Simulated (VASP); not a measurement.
**Native point defects of TlS**

Aim: formation energies of the vacancies and antisites of TlS, in the two limits of its composition. The start is a cell from a database of measured crystal structures.

Main program and level: VASP 6.6.1; PBEsol; plane waves and PAW (Tl, S), in the first sound run; inputs show where later runs differ.

Most raw output is cut from this account.

The database entry behind the starting cell is an old determination (1949), so it need not match the best structure at ambient conditions.

## Step 1: The host crystal

The structure is tetragonal, space group I4/mcm (No. 140). The conventional cell has a = 7.786 Å, b = 7.786 Å, c = 6.800 Å, α = 90.00°, β = 90.00°, γ = 90.00°. Nearest to Tl lie 8 S at 3.33 Å and 2 Tl at 3.40 Å. Tl has 4 S at 2.60 Å nearest. Nearest to S lie 2 Tl at 2.60 Å. Farther neighbours and most contacts between anions are not listed.

## Step 2: The host at zero pressure

The later steps need the crystal at this functional's own lattice; a raised cutoff keeps the stress reliable while the cell changes.

File INCAR:

```
SYSTEM = TlS
PREC = Accurate
ENCUT = 350
EDIFF = 1E-06
NELM = 120
ISMEAR = 0
SIGMA = 0.05
LREAL = .FALSE.
ALGO = Normal
GGA = PS
NBANDS = 26
LORBIT = 11
LWAVE = .FALSE.
LCHARG = .FALSE.
KPAR = 8
IBRION = 2
NSW = 40
ISIF = 3
EDIFFG = -0.02
POTIM = 0.4
```

File POSCAR:

```
TlS
1.0
   -3.8930000000      3.8930000000      3.4000000000
    3.8930000000     -3.8930000000      3.4000000000
    3.8930000000      3.8930000000     -3.4000000000
Tl S
4 4
Direct
    0.7500000000      0.7500000000      0.0000000000
    0.2500000000      0.2500000000      0.0000000000
    0.2500000000      0.7500000000      0.5000000000
    0.7500000000      0.2500000000      0.5000000000
    0.8210000000      0.6790000000      0.5000000000
    0.3210000000      0.8210000000      0.1420000000
    0.1790000000      0.3210000000      0.5000000000
    0.6790000000      0.1790000000      0.8580000000
```

File KPOINTS:

```
Automatic mesh
0
Gamma
4 4 4
0 0 0
```

The projector-augmented-wave data sets are Tl and S (PBE family, release 64).

On the command line:

```console
$ mpirun -np 8 vasp_std
```

Elapsed: 53 s, on 8 MPI ranks of AMD EPYC 7R43, shared host; peak memory 2.2 GiB; 7 min of CPU time.

The gap is read on the k-mesh alone, so it is an upper bound where the band edges lie off the mesh. The PAW data sets were made with PBE, which is usual practice but a small mismatch for other functionals. The data set Tl keeps the semicore shell frozen, which is cheaper and a little less accurate. The run keeps the 16 symmetry operations of its start, so it cannot find a distortion of lower symmetry.

Step by step:

```csv
step,energy less that of the first step (eV),largest force (eV/Å),pressure (GPa),volume (Å³)
1,0.0000,0.1243,-0.01,206.11
2,-0.0064,0.0761,-0.19,206.07
3,-0.0111,0.0035,-0.49,205.99
4,-0.0150,0.0384,-0.10,203.98
5,-0.0152,0.0511,0.03,203.37
6,-0.0152,0.0503,0.01,203.43
7,-0.0156,0.0364,0.00,203.24
8,-0.0162,0.0057,-0.02,202.67
```

```
conventional cell, symmetrised  before  after  change
                         a (Å)   7.786  7.684  -1.3 %
                         b (Å)   7.786  7.684  -1.3 %
                         c (Å)   6.800  6.865  +1.0 %
              volume (Å³/atom)   25.76  25.33  -1.7 %
```

The atoms that moved most (Å, as changes of fractional coordinates times the final cell):

```csv
atom,dx,dy,dz,length
S7,-0.020,0.020,0.000,0.028
S5,0.020,-0.020,0.000,0.028
S8,0.020,0.020,0.000,0.028
S6,-0.020,-0.020,0.000,0.028
```

Final coordinates:

```xyz
8
Lattice="-3.8420 3.8420 3.4325 3.8420 -3.8420 3.4325 3.8420 3.8420 -3.4325" Properties=species:S:1:pos:R:3 pbc="T T T"
Tl    0.0000    0.0000    5.1488
Tl    0.0000    0.0000    1.7163
Tl    3.8420    0.0000    1.7163
Tl    0.0000    3.8420    1.7163
S     1.3951    2.4469    3.4325
S     2.4469   -1.3951    3.4325
S     2.4469    1.3951    0.0000
S     1.3951    5.2370    0.0000
```

Numbers from this step:

| Quantity | Value |
| --- | --- |
| electronic cycles | 57 |
| electrons | 36 |
| free energy (TOTEN) | -29.47 eV |
| Fermi energy | 4.098 eV |
| labelled metallic, from the levels on this mesh | no |
| gap on the k-mesh | 0.2645 eV |
| least direct gap on the k-mesh | 0.7032 eV |

The run ended after 8 ionic steps, 0.016 eV below its first step, once forces and stress met EDIFFG = -0.02.

## Step 3: The perfect supercell

System of this step: TlS. Symmetry: I4/mcm, No. 140, tetragonal system. The conventional cell has a = 7.684 Å, b = 7.684 Å, c = 6.865 Å, α = 90.00°, β = 90.00°, γ = 90.00°. Tl has 8 S at 3.30 Å and 2 Tl at 3.43 Å nearest. Nearest to Tl lie 4 S at 2.61 Å. Nearest to S lie 6 Tl at 2.61 to 3.30 Å. Farther neighbours and most contacts between anions are not listed.

The same cell, mesh and cutoff without the defect give the energy to subtract and, in a gapped host, the band edges to count from, so that most errors cancel.

File INCAR:

```
SYSTEM = TlS
PREC = Normal
ENCUT = 300
EDIFF = 1E-05
NELM = 120
ISMEAR = 1
SIGMA = 0.2
LREAL = Auto
ALGO = Fast
GGA = PS
LORBIT = 11
LWAVE = .FALSE.
LCHARG = .FALSE.
KPAR = 4
NCORE = 2
```

File POSCAR:

```
TlS
1.0
    7.6839636396      0.0000000000      0.0000000000
    0.0000000000      7.6839636396      0.0000000000
    0.0000000000      0.0000000000     13.7301027604
Tl S
16 16
Direct
    0.0000000000      0.0000000000      0.3750000000
    0.0000000000      0.0000000000      0.8750000000
    0.5000000000      0.5000000000      0.6250000000
    0.5000000000      0.5000000000      0.1250000000
    0.0000000000      0.0000000000      0.1250000000
    0.0000000000      0.0000000000      0.6250000000
    0.5000000000      0.5000000000      0.3750000000
    0.5000000000      0.5000000000      0.8750000000
    0.5000000000      0.0000000000      0.1250000000
    0.5000000000      0.0000000000      0.6250000000
    0.0000000000      0.5000000000      0.3750000000
    0.0000000000      0.5000000000      0.8750000000
    0.0000000000      0.5000000000      0.1250000000
    0.0000000000      0.5000000000      0.6250000000
    0.5000000000      0.0000000000      0.3750000000
    0.5000000000      0.0000000000      0.8750000000
    0.1815557650      0.3184442350      0.2500000000
    0.1815557650      0.3184442350      0.7500000000
    0.6815557650      0.8184442350      0.5000000000
    0.6815557650      0.8184442350      0.0000000000
    0.3184442350      0.8184442350      0.2500000000
    0.3184442350      0.8184442350      0.7500000000
    0.8184442350      0.3184442350      0.5000000000
    0.8184442350      0.3184442350      0.0000000000
    0.3184442350      0.1815557650      0.0000000000
    0.3184442350      0.1815557650      0.5000000000
    0.8184442350      0.6815557650      0.2500000000
    0.8184442350      0.6815557650      0.7500000000
    0.1815557650      0.6815557650      0.0000000000
    0.1815557650      0.6815557650      0.5000000000
    0.6815557650      0.1815557650      0.2500000000
    0.6815557650      0.1815557650      0.7500000000
```

File KPOINTS:

```
Automatic mesh
0
Monkhorst-Pack
3 3 2
0 0 0
```

On the command line:

```console
$ mpirun -np 8 vasp_std
```

It took 17 s on 8 MPI ranks; peak memory 1.6 GiB; 2.2 min of CPU time.

This step gave:

| Quantity | Value |
| --- | --- |
| electronic cycles | 15 |
| electrons | 144 |
| free energy (TOTEN) | -117.8998 eV |
| energy at zero smearing | -117.9014 eV |
| Fermi energy | 4.011 eV |

A spacing of under 0.3 eV between levels on this mesh is not given as a gap, since the run was smeared as a metal.

The host is treated as a metal, as its relaxation found a gap under 0.3 eV or none, and only the neutral defect is run.

## Step 4: Relaxing the atoms

This step: PBEsol; plane waves and PAW (S) (VASP 6.6.1).

System of this step: S8. The cell holds 8 atoms: 8 S. Its edges and angles: a = 14.000 Å, b = 14.500 Å, c = 11.000 Å, α = 90.0°, β = 90.0°, γ = 90.0°. Vacuum lies along a, b and c.

The reference for S is the S8 molecule, relaxed in a box at the cutoff of the large cell.

File INCAR:

```
SYSTEM = S
PREC = Normal
ENCUT = 300
EDIFF = 1E-05
NELM = 120
ISMEAR = 0
SIGMA = 0.01
LREAL = Auto
ALGO = Fast
GGA = PS
NBANDS = 32
LORBIT = 11
LWAVE = .FALSE.
LCHARG = .FALSE.
NCORE = 8
IBRION = 2
NSW = 30
ISIF = 2
EDIFFG = -0.03
POTIM = 0.4
MAXMIX = 40
ISYM = 0
```

File POSCAR:

```
S
1.0
   14.0000000000      0.0000000000      0.0000000000
    0.0000000000     14.5000000000      0.0000000000
    0.0000000000      0.0000000000     11.0000000000
S
8
Direct
    0.6692857100      0.5000000000      0.5454545500
    0.6197030800      0.6155753800      0.4545454500
    0.5000000000      0.6634482800      0.5454545500
    0.3802969200      0.6155753800      0.4545454500
    0.3307142900      0.5000000000      0.5454545500
    0.3802969200      0.3844246200      0.4545454500
    0.5000000000      0.3365517200      0.5454545500
    0.6197030800      0.3844246200      0.4545454500
```

File KPOINTS:

```
Automatic mesh
0
Gamma
1 1 1
0 0 0
```

Potentials, in the order of the species: S (PBE family, release 64).

On the command line:

```console
$ mpirun -np 8 vasp_gam
```

The job ended after 7.4 s (8 MPI ranks; peak memory 1 GiB; 53 s of CPU time).

The steps of the relaxation:

| step | energy less that of the first step (eV) | largest force (eV/Å) |
| --- | --- | --- |
| 1 | 0.0000 | 0.4915 |
| 2 | -0.0365 | 0.0091 |

The atoms that moved most (Å):

```
atom      dx      dy      dz  length
  S7   0.000   0.007  -0.018   0.019
  S3   0.000  -0.007  -0.018   0.019
  S4   0.005  -0.005   0.017   0.019
  S6   0.005   0.005   0.017   0.019
  S2  -0.005  -0.005   0.017   0.019
  S8  -0.005   0.005   0.017   0.019
  S5   0.007   0.000  -0.017   0.018
  S1  -0.007   0.000  -0.017   0.018
```

Final coordinates:

```xyz
8
Lattice="14.0000 0.0000 0.0000 0.0000 14.5000 0.0000 0.0000 0.0000 11.0000" Properties=species:S:1:pos:R:3
S     9.3630    7.2500    5.9829
S     8.6705    8.9207    5.0173
S     7.0000    9.6127    5.9825
S     5.3295    8.9207    5.0173
S     4.6370    7.2500    5.9829
S     5.3295    5.5793    5.0173
S     7.0000    4.8873    5.9825
S     8.6705    5.5793    5.0173
```

Numbers from this step:

```
electronic cycles                                     : 34
electrons                                             : 48
free energy (TOTEN)                                   : -34.81 eV
gap between the highest filled and lowest empty level : 3.374 eV
```

The run ended after 2 ionic steps, 0.036 eV below its first step, once the forces on the free atoms met EDIFFG = -0.03.

Energy at zero smearing: -34.81027 eV.

## Step 5: Reference Tl

This step: PBEsol; plane waves and PAW (Tl) (VASP 6.6.1).

System of this step: Tl. Symmetry: P6_3/mmc, No. 194, hexagonal system. The conventional cell has a = 3.460 Å, b = 3.460 Å, c = 5.533 Å, α = 90.00°, β = 90.00°, γ = 120.00°. Tl has 12 Tl at 3.41 to 3.46 Å nearest.

The reference for Tl is its crystal, relaxed at the cutoff of the large cell.

File INCAR:

```
SYSTEM = Tl
PREC = Normal
ENCUT = 300
EDIFF = 1E-05
NELM = 120
ISMEAR = 1
SIGMA = 0.1
LREAL = Auto
ALGO = Fast
GGA = PS
NBANDS = 9
LORBIT = 11
LWAVE = .FALSE.
LCHARG = .FALSE.
KPAR = 8
IBRION = 2
NSW = 25
ISIF = 3
EDIFFG = -0.02
POTIM = 0.4
```

File POSCAR:

```
Tl
1.0
    3.4600000000      0.0000000000      0.0000000000
   -1.7300000000      2.9964478971      0.0000000000
    0.0000000000      0.0000000000      5.5325400000
Tl
2
Direct
    0.0000000000      0.0000000000      0.0000000000
    0.3333333333      0.6666666667      0.5000000000
```

File KPOINTS:

```
Automatic mesh
0
Gamma
9 9 5
0 0 0
```

The projector-augmented-wave data sets are Tl (PBE family, release 64).

On the command line:

```console
$ mpirun -np 8 vasp_std
```

It took 5.2 s on 8 MPI ranks; peak memory 0.75 GiB.

The k-mesh is coarse for a metal. The run keeps the 24 symmetry operations of its start, so it cannot find a distortion of lower symmetry.

The steps of the relaxation:

| step | energy less that of the first step (eV) | largest force (eV/Å) | pressure (GPa) | volume (Å³) |
| --- | --- | --- | --- | --- |
| 1 | 0.0000 | 0.0000 | -0.03 | 57.36 |
| 2 | -0.0016 | 0.0000 | -0.04 | 57.33 |
| 3 | -0.0058 | 0.0000 | -0.08 | 57.23 |
| 4 | -0.0093 | 0.0000 | 0.01 | 56.97 |
| 5 | -0.0096 | 0.0000 | -0.05 | 57.07 |
| 6 | -0.0097 | 0.0000 | -0.04 | 57.04 |

```csv
"conventional cell, symmetrised",before,after,change
a (Å),3.460,3.385,-2.2 %
b (Å),3.460,3.385,-2.2 %
c (Å),5.533,5.748,+3.9 %
volume (Å³/atom),28.68,28.52,-0.6 %
```

The relaxed structure:

```xyz
2
Lattice="3.3851 0.0000 0.0000 -1.6925 2.9316 0.0000 0.0000 0.0000 5.7476" Properties=species:S:1:pos:R:3 pbc="T T T"
Tl    0.0000    0.0000    0.0000
Tl    0.0000    1.9544    2.8738
```

Numbers from this step:

```yaml
electronic_cycles: 32
electrons: 6
free_energy_toten: -5.278 eV
energy_at_zero_smearing: -5.277 eV
fermi_energy: 4.423 eV
labelled_metallic_from_the_levels_on_this_mesh: yes
```

The run ended after 6 ionic steps, 0.010 eV below its first step, once forces and stress met EDIFFG = -0.02.

The edges of the cell as typed change unequally, by -2.2 to +3.9 %. In a metal that hangs on the k mesh, which was not refined here; the energy is less touched by it than the shape.

Energy at zero smearing: -5.27739 eV.

## Step 6: Relaxing the defect, 31 atoms, defect Tl vacancy

This step: PBEsol; plane waves and PAW (Tl, S) (VASP 6.6.1).

System of this step: Tl15S16. The cell holds 31 atoms: 15 Tl and 16 S. Cell: a = 7.684 Å, b = 7.684 Å, c = 13.730 Å, α = 90.0°, β = 90.0°, γ = 90.0°. It derives from TlS. Nearest the centre at fractional (0.000, 0.000, 0.375): S16 at 3.30 Å, S30 at 3.30 Å, S25 at 3.30 Å, S20 at 3.30 Å, S18 at 3.30 Å, S22 at 3.30 Å, S29 at 3.30 Å, S26 at 3.30 Å.

The host is treated as a metal, since its gap is under 0.3 eV or closed. The run keeps 8 symmetry operations, which cuts the number of k-points but bars distortions that break them. The atoms relax at the host's fixed cell.

File INCAR:

```
SYSTEM = Tl15S16
PREC = Normal
ENCUT = 300
EDIFF = 1E-05
NELM = 120
ISMEAR = 1
SIGMA = 0.2
LREAL = Auto
ALGO = Fast
GGA = PS
LORBIT = 11
LWAVE = False
LCHARG = .TRUE.
KPAR = 4
NCORE = 2
IBRION = 2
NSW = 50
ISIF = 2
EDIFFG = -0.03
POTIM = 0.4
MAXMIX = 40
ISYM = 2
```

File POSCAR:

```
Tl15S16
1.0
    7.6839636396      0.0000000000      0.0000000000
    0.0000000000      7.6839636396      0.0000000000
    0.0000000000      0.0000000000     13.7301027604
Tl S
15 16
Direct
    0.0000000000      0.0000000000      0.8750000000
    0.5000000000      0.5000000000      0.6250000000
    0.5000000000      0.5000000000      0.1250000000
    0.0000000000      0.0000000000      0.1250000000
    0.0000000000      0.0000000000      0.6250000000
    0.5000000000      0.5000000000      0.3750000000
    0.5000000000      0.5000000000      0.8750000000
    0.5000000000      0.0000000000      0.1250000000
    0.5000000000      0.0000000000      0.6250000000
    0.0000000000      0.5000000000      0.3750000000
    0.0000000000      0.5000000000      0.8750000000
    0.0000000000      0.5000000000      0.1250000000
    0.0000000000      0.5000000000      0.6250000000
    0.5000000000      0.0000000000      0.3750000000
    0.5000000000      0.0000000000      0.8750000000
    0.1815557600      0.3184442400      0.2500000000
    0.1815557600      0.3184442400      0.7500000000
    0.6815557600      0.8184442400      0.5000000000
    0.6815557600      0.8184442400      0.0000000000
    0.3184442400      0.8184442400      0.2500000000
    0.3184442400      0.8184442400      0.7500000000
    0.8184442400      0.3184442400      0.5000000000
    0.8184442400      0.3184442400      0.0000000000
    0.3184442400      0.1815557600      0.0000000000
    0.3184442400      0.1815557600      0.5000000000
    0.8184442400      0.6815557600      0.2500000000
    0.8184442400      0.6815557600      0.7500000000
    0.1815557600      0.6815557600      0.0000000000
    0.1815557600      0.6815557600      0.5000000000
    0.6815557600      0.1815557600      0.2500000000
    0.6815557600      0.1815557600      0.7500000000
```

File KPOINTS:

```
Automatic mesh
0
Monkhorst-Pack
3 3 2
0 0 0
```

Potentials, in the order of the species: Tl and S (PBE family, release 64).

On the command line:

```console
$ mpirun -np 8 vasp_std
```

Run time: 2.9 min. Hardware: 8 MPI ranks; peak memory 1.7 GiB.

This run has no spin polarisation. Its electron count is odd, so without a moment it is a metal by construction. The run keeps the 8 symmetry operations of its start, so it cannot find a distortion of lower symmetry.

The steps of the relaxation:

```csv
step,energy less that of the first step (eV),largest force (eV/Å)
1,0.0000,0.4591
2,-0.0405,0.4124
3,-0.0576,0.3649
4,-0.0580,0.3547
5,-0.0854,0.3246
6,-0.1406,0.2381
7,-0.1369,0.2897
8,-0.1582,0.1871
9,-0.1936,0.1200
10,-0.2163,0.0999
11,-0.2164,0.1002
12,-0.2234,0.0743
13,-0.2256,0.0550
14,-0.2281,0.0580
15,-0.2282,0.0470
16,-0.2292,0.0256
```

The atoms that moved most (Å):

```csv
atom,dx,dy,dz,length
Tl4,0.000,0.000,0.451,0.451
Tl5,0.000,0.000,-0.451,0.451
S20,0.052,-0.041,-0.019,0.069
S22,-0.041,0.052,0.019,0.069
S16,0.041,0.052,-0.019,0.069
S25,0.052,0.041,0.019,0.069
S26,-0.041,-0.052,-0.019,0.069
S18,-0.052,-0.041,0.019,0.069
```

Final coordinates:

```
Tl S
1.0
     7.68396    0.00000    0.00000
     0.00000    7.68396    0.00000
     0.00000    0.00000   13.73010
Tl S
15 16
Direct
  0.00000 0.00000 0.87500
  0.50000 0.50000 0.62619
  0.50000 0.50000 0.12381
  0.00000 0.00000 0.15782
  0.00000 0.00000 0.59218
  0.50000 0.50000 0.37500
  0.50000 0.50000 0.87500
  0.50000 0.00000 0.12378
  0.50000 0.00000 0.62622
  0.00000 0.50000 0.37500
  0.00000 0.50000 0.87500
  0.00000 0.50000 0.12378
  0.00000 0.50000 0.62622
  0.50000 0.00000 0.37500
  0.50000 0.00000 0.87500
  0.18692 0.32515 0.24858
  0.18197 0.31744 0.75066
  0.67485 0.81308 0.50142
  0.68256 0.81803 0.99934
  0.32515 0.81308 0.24858
  0.31744 0.81803 0.75066
  0.81308 0.32515 0.50142
  0.81803 0.31744 0.99934
  0.31744 0.18197 0.99934
  0.32515 0.18692 0.50142
  0.81308 0.67485 0.24858
  0.81803 0.68256 0.75066
  0.18197 0.68256 0.99934
  0.18692 0.67485 0.50142
  0.67485 0.18692 0.24858
  0.68256 0.18197 0.75066
```

Numbers from this step:

| Item | Value |
| --- | --- |
| electronic cycles | 171 |
| electrons | 141 |
| free energy (TOTEN) | -113.9711 eV |
| energy at zero smearing | -113.9611 eV |
| Fermi energy | 2.987 eV |

Valence density in the ac plane at fractional y = 0.000, through the centre, with atoms of Tl within 0.45 Å of it. It is the smooth field of the valence electrons, not physical close to the nuclei.

Values in e/Å³, 13 rows by 16 columns, each cell a mean:
```
0.12 0.11 0.08 0.07 0.09 0.13 0.15 0.14 0.13 0.15 0.14 0.11 0.07 0.07 0.10 0.12
0.09 0.14 0.13 0.06 0.06 0.11 0.14 0.07 0.04 0.12 0.13 0.07 0.05 0.10 0.15 0.11
0.12 0.11 0.08 0.07 0.09 0.13 0.15 0.14 0.13 0.15 0.14 0.10 0.07 0.07 0.10 0.12
0.05 0.05 0.04 0.06 0.10 0.14 0.14 0.13 0.13 0.14 0.14 0.12 0.08 0.05 0.04 0.05
0.13 0.14 0.10 0.05 0.06 0.11 0.14 0.08 0.05 0.13 0.13 0.07 0.05 0.07 0.13 0.14
0.10 0.14 0.13 0.07 0.07 0.11 0.15 0.13 0.11 0.15 0.13 0.08 0.07 0.10 0.15 0.12
0.08 0.07 0.05 0.06 0.10 0.13 0.13 0.12 0.12 0.13 0.13 0.11 0.07 0.05 0.06 0.07
0.01 0.01 0.01 0.02 0.05 0.10 0.15 0.11 0.09 0.14 0.13 0.07 0.03 0.01 0.01 0.01
0.00 0.01 0.01 0.02 0.05 0.10 0.15 0.10 0.08 0.14 0.13 0.06 0.03 0.01 0.01 0.00
0.07 0.06 0.05 0.06 0.09 0.13 0.13 0.12 0.12 0.13 0.13 0.11 0.07 0.05 0.05 0.07
0.11 0.14 0.12 0.07 0.07 0.11 0.15 0.13 0.12 0.15 0.13 0.09 0.07 0.10 0.15 0.12
0.13 0.15 0.10 0.05 0.05 0.10 0.14 0.07 0.05 0.13 0.13 0.07 0.05 0.08 0.14 0.14
0.06 0.05 0.04 0.06 0.10 0.13 0.14 0.13 0.13 0.14 0.14 0.12 0.08 0.05 0.04 0.05
```
Columns run along a (7.7 Å), rows up along c (13.7 Å). Atoms in or near the plane, at fractional coordinates: Tl at (0.00, 0.87), Tl at (0.00, 0.16), Tl at (0.00, 0.59), Tl at (0.50, 0.12), Tl at (0.50, 0.63), Tl at (0.50, 0.37), Tl at (0.50, 0.87).

The run ended after 16 ionic steps, 0.229 eV below its first step, once the forces on the free atoms met EDIFFG = -0.03.

The 10 first neighbours (S and Tl) lie 3.33 Å from the site on average (3.30 to 3.43) in the perfect crystal and 3.29 Å on average after the relaxation (-1.1 %, spread from 2.98 to 3.36 Å).

## Step 7: This defect's formation energies, 31 atoms, defect vacancy, element Tl

This step: point defect, PBEsol; plane waves and PAW (VASP 6.6.1).

No new run; the numbers come from the runs before.

Numbers from this step:

```yaml
formation_energy_of_the_neutral_defect: 1.302 eV
host_formation_enthalpy: -0.1894 eV/atom
```

Formation energy:

| formation energy (eV) | largest move (Å) |
| --- | --- |
| 1.302 | 0.4506 |

The formation energy is the energy of the relaxed defect cell less that of the perfect cell, with each removed atom booked to its reference and each added atom taken from it.

References, in eV an atom: S -4.351 (S8 molecule) and Tl -2.639 (crystal P6_3/mmc). They were run at the supercell's cutoff and functional, without U, and count both elements from their own phases.

The formation energy is 1.302 eV, and the largest move of an atom 0.45 Å.

(Part 1 of 2 ends here.)

[Lines on the potential files, build, host, timing and source positions are cut from VASP's logs without a mark.]

[Logs are printed without paths, hosts, clocks, repeated set-up lines and the standing remarks that a program may print on its own settings, such as how far it seeks lower states.]

[Hosts, paths, dates, database ids (printed as entryN), source tags and the programs' standing remarks are cut or masked in the printed files.]

[In band tables of VASP the shares of atoms and orbitals are scaled to a sum of 1 inside the atoms' spheres.]

[Runs that stopped without an error message from VASP are left out.]
